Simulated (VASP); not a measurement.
# TlIn (R-3m) in VASP: further runs, part 2 of 2

VASP 6.6.1. The steps go on from the part before.

## 3. Single point, PBEsol

File INCAR:

```
SYSTEM = TlIn
  PREC = Accurate
  ENCUT = 520
  EDIFF = 1E-6
  ISMEAR = -1
  SIGMA = 0.1
  LREAL = .FALSE.
  LASPH = .TRUE.
  NELM = 60
  ALGO = Normal
  ISIF = 2
  LWAVE = .FALSE.
  LCHARG = .FALSE.
  GGA = PS
  NBANDS = 20
```

File KPOINTS:

```
regular mesh
0
G
  12 12 12
  0 0 0
```

File POSCAR:

```
TlIn
1.0
    1.6978630250      0.9802620600      5.6316012222
   -1.6978630250      0.9802620600      5.6316012222
    0.0000000000     -1.9605241200      5.6316012222
Tl In
1 1
Direct
    0.5000000000      0.5000000000      0.5000000000
    0.0000000000      0.0000000000      0.0000000000
```

Potentials or basis: VASP PAW PBE potentials, release 64 (Tl_d, In_d).

Launch:

```bash
cat potpaw_PBE.64/Tl_d/POTCAR potpaw_PBE.64/In_d/POTCAR > POTCAR
mpirun -np 1 vasp_std > vasp.out
```

OUTCAR:

```text
SYSTEM = TlIn
   PREC = Accurate
   ENCUT = 520
   EDIFF = 1E-6
   ISMEAR = -1
   LREAL = .FALSE.
   LASPH = .TRUE.
   NELM = 60
   ISIF = 2
   GGA = PS

 ion  position               nearest neighbor table
   1  0.500  0.500  0.500-   2 3.43   2 3.43   2 3.43   2 3.43   2 3.43   2 3.43
   2  0.000  0.000  0.000-   1 3.43   1 3.43   1 3.43   1 3.43   1 3.43   1 3.43

  LATTYP: Found a trigonal (rhomboedric) cell.
 ALAT       =     5.9631019515
 COS(alpha) =     0.8378596635

  Lattice vectors:

 A1 = (   1.6978630250,   0.9802620600,   5.6316012222)
 A2 = (  -1.6978630250,   0.9802620600,   5.6316012222)
 A3 = (   0.0000000000,  -1.9605241200,   5.6316012222)

Analysis of symmetry for initial positions (statically):
=====================================================================
 Subroutine PRICEL returns:
 Original cell was already a primitive cell.

 Routine SETGRP: Setting up the symmetry group for a
 trigonal (rhombohedral) supercell.

 Subroutine GETGRP returns: Found 12 space group operations
 (whereof 12 operations were pure point group operations)
 out of a pool of 12 trial point group operations.

The static configuration has the point symmetry D_3d.

Analysis of symmetry for dynamics (positions and initial velocities):
=====================================================================
 Subroutine PRICEL returns:
 Original cell was already a primitive cell.

 Routine SETGRP: Setting up the symmetry group for a
 trigonal (rhombohedral) supercell.

 Subroutine GETGRP returns: Found 12 space group operations
 (whereof 12 operations were pure point group operations)
 out of a pool of 12 trial point group operations.

The dynamic configuration has the point symmetry D_3d.

 Subroutine INISYM returns: Found 12 space group operations
 (whereof 12 operations are pure point group operations),
 and found     1 'primitive' translations

----------------------------------------------------------------------------------------

                                     Primitive cell

  volume of cell :      56.2378

  direct lattice vectors                    reciprocal lattice vectors
     1.697863025  0.980262060  5.631601222     0.294487831  0.170022562  0.059189797
    -1.697863025  0.980262060  5.631601222    -0.294487831  0.170022562  0.059189797
     0.000000000 -1.960524120  5.631601222     0.000000000 -0.340045124  0.059189797

  length of vectors
     5.963101951  5.963101951  5.963102142     0.345158205  0.345158205  0.345158106

  position of ions in fractional coordinates (direct lattice)
     0.500000000  0.500000000  0.500000000
     0.000000000  0.000000000  0.000000000

  ion indices of the primitive-cell ions
   primitive index   ion index
                 1           1
                 2           2

----------------------------------------------------------------------------------------

 KPOINTS: regular mesh

Automatic generation of k-mesh.
 Grid dimensions read from file:
 generate k-points for:   12   12   12

 Generating k-lattice:

  Cartesian coordinates                     Fractional coordinates (reciprocal lattice)
     0.024540653  0.014168547  0.004932483     0.083333333  0.000000000  0.000000000
    -0.024540653  0.014168547  0.004932483     0.000000000  0.083333333  0.000000000
     0.000000000 -0.028337094  0.004932483     0.000000000  0.000000000  0.083333333

  Length of vectors
     0.028763184  0.028763184  0.028763176

  Shift w.r.t. Gamma in fractional coordinates (k-lattice)
     0.000000000  0.000000000  0.000000000

 Subroutine IBZKPT returns following result:
 ===========================================

 Found    189 irreducible k-points:

 Following reciprocal coordinates:
            Coordinates               Weight
  0.000000  0.000000  0.000000      1.000000
  0.083333  0.000000  0.000000      6.000000
  0.166667  0.000000  0.000000      6.000000
  0.250000  0.000000  0.000000      6.000000
  0.333333  0.000000  0.000000      6.000000
  0.416667  0.000000  0.000000      6.000000
[... 16 lines left out ...]
  0.500000  0.166667  0.000000     12.000000
 -0.416667  0.166667 -0.000000     12.000000
 [... further k-points ...]
   k-points           NKPTS =    189   k-points in BZ     NKDIM =    189   number of bands    NBANDS=     20
   number of dos      NEDOS =    301   number of ions     NIONS =      2
   total plane-waves  NPLWV = 110592
   dimension x,y,z NGX =    48 NGY =   48 NGZ =   48
   dimension x,y,z NGXF=    96 NGYF=   96 NGZF=   96
   ions per type =               1   1
   NGX,Y,Z   is equivalent  to a cutoff of  13.38, 13.38, 13.38 a.u.
   NGXF,Y,Z  is equivalent  to a cutoff of  26.76, 26.76, 26.76 a.u.
 SYSTEM =  TlIn
   PREC   = accura    normal or accurate (medium, high low for compatibility)
   ISTART =      0    job   : 0-new  1-cont  2-samecut
   ICHARG =      2    charge: 1-file 2-atom 10-const
   ISPIN  =      1    spin polarized calculation?
   LNONCOLLINEAR =      F non collinear calculations
   LSORBIT =      F    spin-orbit coupling
   LASPH  =      T    aspherical Exc in radial PAW
   ENCUT  =  520.0 eV  38.22 Ry    6.18 a.u.  11.09 11.09 11.09*2*pi/ulx,y,z
   NELM   =     60;   NELMIN=  2; NELMDL= -5     # of ELM steps
   EDIFF  = 0.1E-05   stopping-criterion for ELM
   LREAL  =      F    real-space projection
   EDIFFG = 0.1E-04   stopping-criterion for IOM
   NSW    =      0    number of steps for IOM
   IBRION =     -1    ionic relax: 0-MD 1-quasi-New 2-CG
   NFREE  =      0    steps in history (QN), initial steepest desc. (CG)
   ISIF   =      2    stress and relaxation
   ISYM   =      2    0-nonsym 1-usesym 2-fastsym
   POTIM  = 0.5000    time-step for ionic-motion
   TEBEG  =    0.0;   TEEND  =   0.0 temperature during run
   PSTRESS=    0.0 pullay stress
   NELECT =      26.0000    total number of electrons
   NUPDOWN=      -1.0000    fix difference up-down
   EMIN   =  10.00;   EMAX   =-10.00  energy-range for DOS
   EFERMI =   0.00;   METHOD = LEGACY
   ISMEAR =    -1;   SIGMA  =   0.10  broadening in eV -4-tet -1-fermi 0-gaus
   EFERMI_NEDOS =   21; number of points for ismear=-14 and -15
   IALGO  =     38    algorithm
   IMIX   =      4    mixing-type and parameters
     AMIX     =   0.40;   BMIX     =  1.00
     AMIX_MAG =   1.60;   BMIX_MAG =  1.00
  volume/ion in A,a.u.               =      28.12       189.76
  Fermi-wavevector in a.u.,A,eV,Ry     =   1.265872  2.392152 21.802426  1.602433
  Thomas-Fermi vector in A             =   2.399103
   LORBIT       =      0    0 simple, 1 ext, 2 COOP (PROOUT), +10 PAW based schemes
   GGA     = PS    functional components
   LHFCALC =     F    Hartree Fock is set to
   AEXX    =    0.0000 exact exchange contribution
   IVDW    =     0    specifies the selected vdW correction
   LEPSILON=     F    determine dielectric tensor
   LRPA    =     F    only Hartree local field effects (RPA)
 non-spin polarized calculation
  energy-cutoff  :      520.00
  volume of cell :       56.24
 maximum number of plane-waves:      1535
 NGX is ok and might be reduce to    48
   NGX = 23   NGY = 23   NGZ = 23

 number of electron      26.0000002 magnetization

 Free energy of the ion-electron system (eV)
  ---------------------------------------------------
  ext. energy  EPLUGINS =         0.00000000
  ---------------------------------------------------
  free energy    TOTEN  =        -5.58470938 eV

  energy without entropy =       -5.55266517  energy(sigma->0) =       -5.56868727

 E-fermi :   6.5305     XC(G=0): -10.2592

 val. band max:        6.5248951507   @ k =   0.3333   0.3333   0.0000
 cond. band min:       6.5681354637   @ k =   0.3333   0.0000   0.0000
 fundamental gap:      0.0432403130
 Fermi energy:         6.5304781053

 k-point     1 :       0.0000    0.0000    0.0000
  band No.  band energies     occupation
      1      -7.9598      2.00000
      2      -7.8860      2.00000
      3      -7.8860      2.00000
      4      -7.7516      2.00000
      5      -7.7516      2.00000
      6      -5.1067      2.00000
[... 12 lines left out ...]
     19      17.1853      0.00000
     20      17.7783      0.00000
[... 507 lines left out ...]
 k-point    24 :      -0.4167    0.1667   -0.0000
  band No.  band energies     occupation
      1      -7.9338      2.00000
      2      -7.8926      2.00000
      3      -7.8112      2.00000
      4      -7.7509      2.00000
      5      -7.6783      2.00000
      6      -5.0649      2.00000
[... 12 lines left out ...]
     19      17.4402      0.00000
     20      18.0615      0.00000

 [... further k-points ...]

------------------------ aborting loop because EDIFF is reached ----------------------------------------

  FORCE on cell =-STRESS in cart. coord.  units (eV):
  Direction    XX          YY          ZZ          XY          YZ          ZX
  --------------------------------------------------------------------------------------
  -------------------------------------------------------------------------------------
  Total       -0.4793137     -0.4793141     -0.6090933      0.0000000      0.0000000      0.0000000
  in kB      -13.6553380    -13.6553487    -17.3526741      0.0000000      0.0000000      0.0000000
  external PRESSURE =     -14.8877869 kB  Pullay stress =       0.0000000 kB

 VOLUME and BASIS-vectors are now :
 -----------------------------------------------------------------------------
  energy-cutoff  :      520.00
  volume of cell :       56.24
      direct lattice vectors                 reciprocal lattice vectors
     1.697863025  0.980262060  5.631601222     0.294487831  0.170022562  0.059189797
    -1.697863025  0.980262060  5.631601222    -0.294487831  0.170022562  0.059189797
     0.000000000 -1.960524120  5.631601222     0.000000000 -0.340045124  0.059189797

 POSITION                                       TOTAL-FORCE (eV/Angst)
 -----------------------------------------------------------------------------------
      0.00000      0.00000      8.44740         0.000000      0.000000     -0.000000
      0.00000      0.00000      0.00000        -0.000000     -0.000000      0.000000
 -----------------------------------------------------------------------------------
    total drift:                                0.000000      0.000000     -0.000000

  FREE ENERGIE OF THE ION-ELECTRON SYSTEM (eV)
  ---------------------------------------------------
  free  energy   TOTEN  =        -5.5847093752 eV

  energy  without entropy=       -5.5526651655  energy(sigma->0) =       -5.56868727
```

OSZICAR:

```text
N       E                     dE             d eps       ncg     rms          rms(c)
DAV:   1     0.189918967862E+03    0.18992E+03   -0.13085E+04  7620   0.153E+03
DAV:   2     0.414819233133E+01   -0.18577E+03   -0.18065E+03  7732   0.364E+02
DAV:   3    -0.540272477702E+01   -0.95509E+01   -0.94725E+01  8988   0.874E+01
DAV:   4    -0.564923508673E+01   -0.24651E+00   -0.24634E+00  8696   0.132E+01
DAV:   5    -0.566149221271E+01   -0.12257E-01   -0.12256E-01 10424   0.290E+00    0.301E+00
DAV:   6    -0.559678862690E+01    0.64704E-01   -0.11817E-01  9084   0.405E+00    0.190E+00
DAV:   7    -0.558556301164E+01    0.11226E-01   -0.38445E-02 10016   0.215E+00    0.716E-01
DAV:   8    -0.558470146112E+01    0.86155E-03   -0.24375E-03  8788   0.567E-01    0.342E-02
DAV:   9    -0.558470554736E+01   -0.40862E-05   -0.57988E-05 10748   0.661E-02    0.131E-02
DAV:  10    -0.558470914863E+01   -0.36013E-05   -0.44912E-06  7084   0.163E-02    0.343E-03
DAV:  11    -0.558470937523E+01   -0.22660E-06   -0.60949E-07  4404   0.937E-03
   1 F= -.55847094E+01 E0= -.55686873E+01  d E =-.320442E-01
```

Wall time 3 min (1 thread of Intel Xeon 6975P-C (Granite Rapids), shared host); peak memory 0.46 GiB.

Results:

```yaml
Free_energy: -5.5847 eV
Pressure: -1.5 GPa
Band_gap_on_the_k_mesh: zero (bands 13 and 14 overlap by 4.88 eV)
```

Caveat: the PAW data sets were made with another functional, which shifts forces and pressure a little; spin-orbit coupling is left out, which moves the levels of the heavy elements.

## 4. Single point, PBEsol

File INCAR:

```
  ALGO = Normal
  EDIFF = 1E-6
  ENCUT = 520
  GGA = PS
  ISIF = 2
  ISMEAR = -1
  LASPH = T
  LCHARG = T
  LELF = T
  LREAL = F
  LVHAR = T
  LWAVE = F
  NBANDS = 20
  NELM = 100
  PREC = Accurate
  SIGMA = 0.1
```

File KPOINTS:

```
k-points
0
Gamma
  12 12 12
```

File POSCAR:

```
TlIn
1.0
    1.7063950000      0.9851880000      5.5754260000
   -1.7063950000      0.9851880000      5.5754260000
    0.0000000000     -1.9703760000      5.5754260000
Tl In
1 1
Direct
    0.5000000000      0.5000000000      0.5000000000
    0.0000000000      0.0000000000      0.0000000000
```

Launch:

```bash
cat potpaw_PBE.64/Tl_d/POTCAR potpaw_PBE.64/In_d/POTCAR > POTCAR
mpirun -np 1 vasp_std > vasp.out
```

It took 2.9 min on 1 thread of Intel Xeon 6975P-C (Granite Rapids), shared host; peak memory 0.46 GiB.

It converged, with:

| Item | Value |
| --- | --- |
| Free energy | -5.5855 eV |
| Pressure | -1.5 GPa |
| Band gap on the k mesh | zero (bands 13 and 14 overlap by 5.06 eV) |

Levels at points of the mesh, in eV from the Fermi level:
| k point | band 11 | band 12 | band 13 | band 14 | band 15 | band 16 |
| --- | --- | --- | --- | --- | --- | --- |
| (0.00, 0.00, 0.00) | -9.66 | -4.70 | -3.01 | 8.12 | 8.12 | 10.17 |
| (0.50, 0.00, 0.00) | -5.19 | -4.27 | -0.73 | -0.46 | 3.11 | 3.11 |
| (0.50, 0.50, 0.00) | -5.00 | -3.01 | -2.61 | -1.91 | 4.00 | 4.01 |
| (0.50, 0.50, 0.50) | -8.71 | -7.74 | 2.95 | 3.12 | 8.86 | 8.86 |

Caveat: the PAW data sets were made with another functional, which shifts forces and pressure a little; spin-orbit coupling is left out, which moves the levels of the heavy elements.

## 5. Overview

| cell | gap on the mesh (eV) | pressure (GPa) |
| --- | --- | --- |
| a = 6.014 Å, angles 32.6°, 2 atoms | none | -1.4 |
| a = 5.963 Å, angles 33.1°, 2 atoms | none | -1.5 |
| a = 5.913 Å, angles 33.5°, 2 atoms | none | -1.5 |

Alike in all rows: task single point; level PBEsol; potentials or basis VASP PAW PBE potentials, release 64 (Tl_d, In_d); no spin polarisation; k mesh 12 × 12 × 12; cutoff (eV) 520; smearing fermi-dirac 0.1 eV.

Caveats: the PAW data sets were made with another functional, which shifts forces and pressure a little; spin-orbit coupling is left out, which moves the levels of the heavy elements.

Total energies depend on the potentials used, so only differences within one code and one set of settings carry meaning.
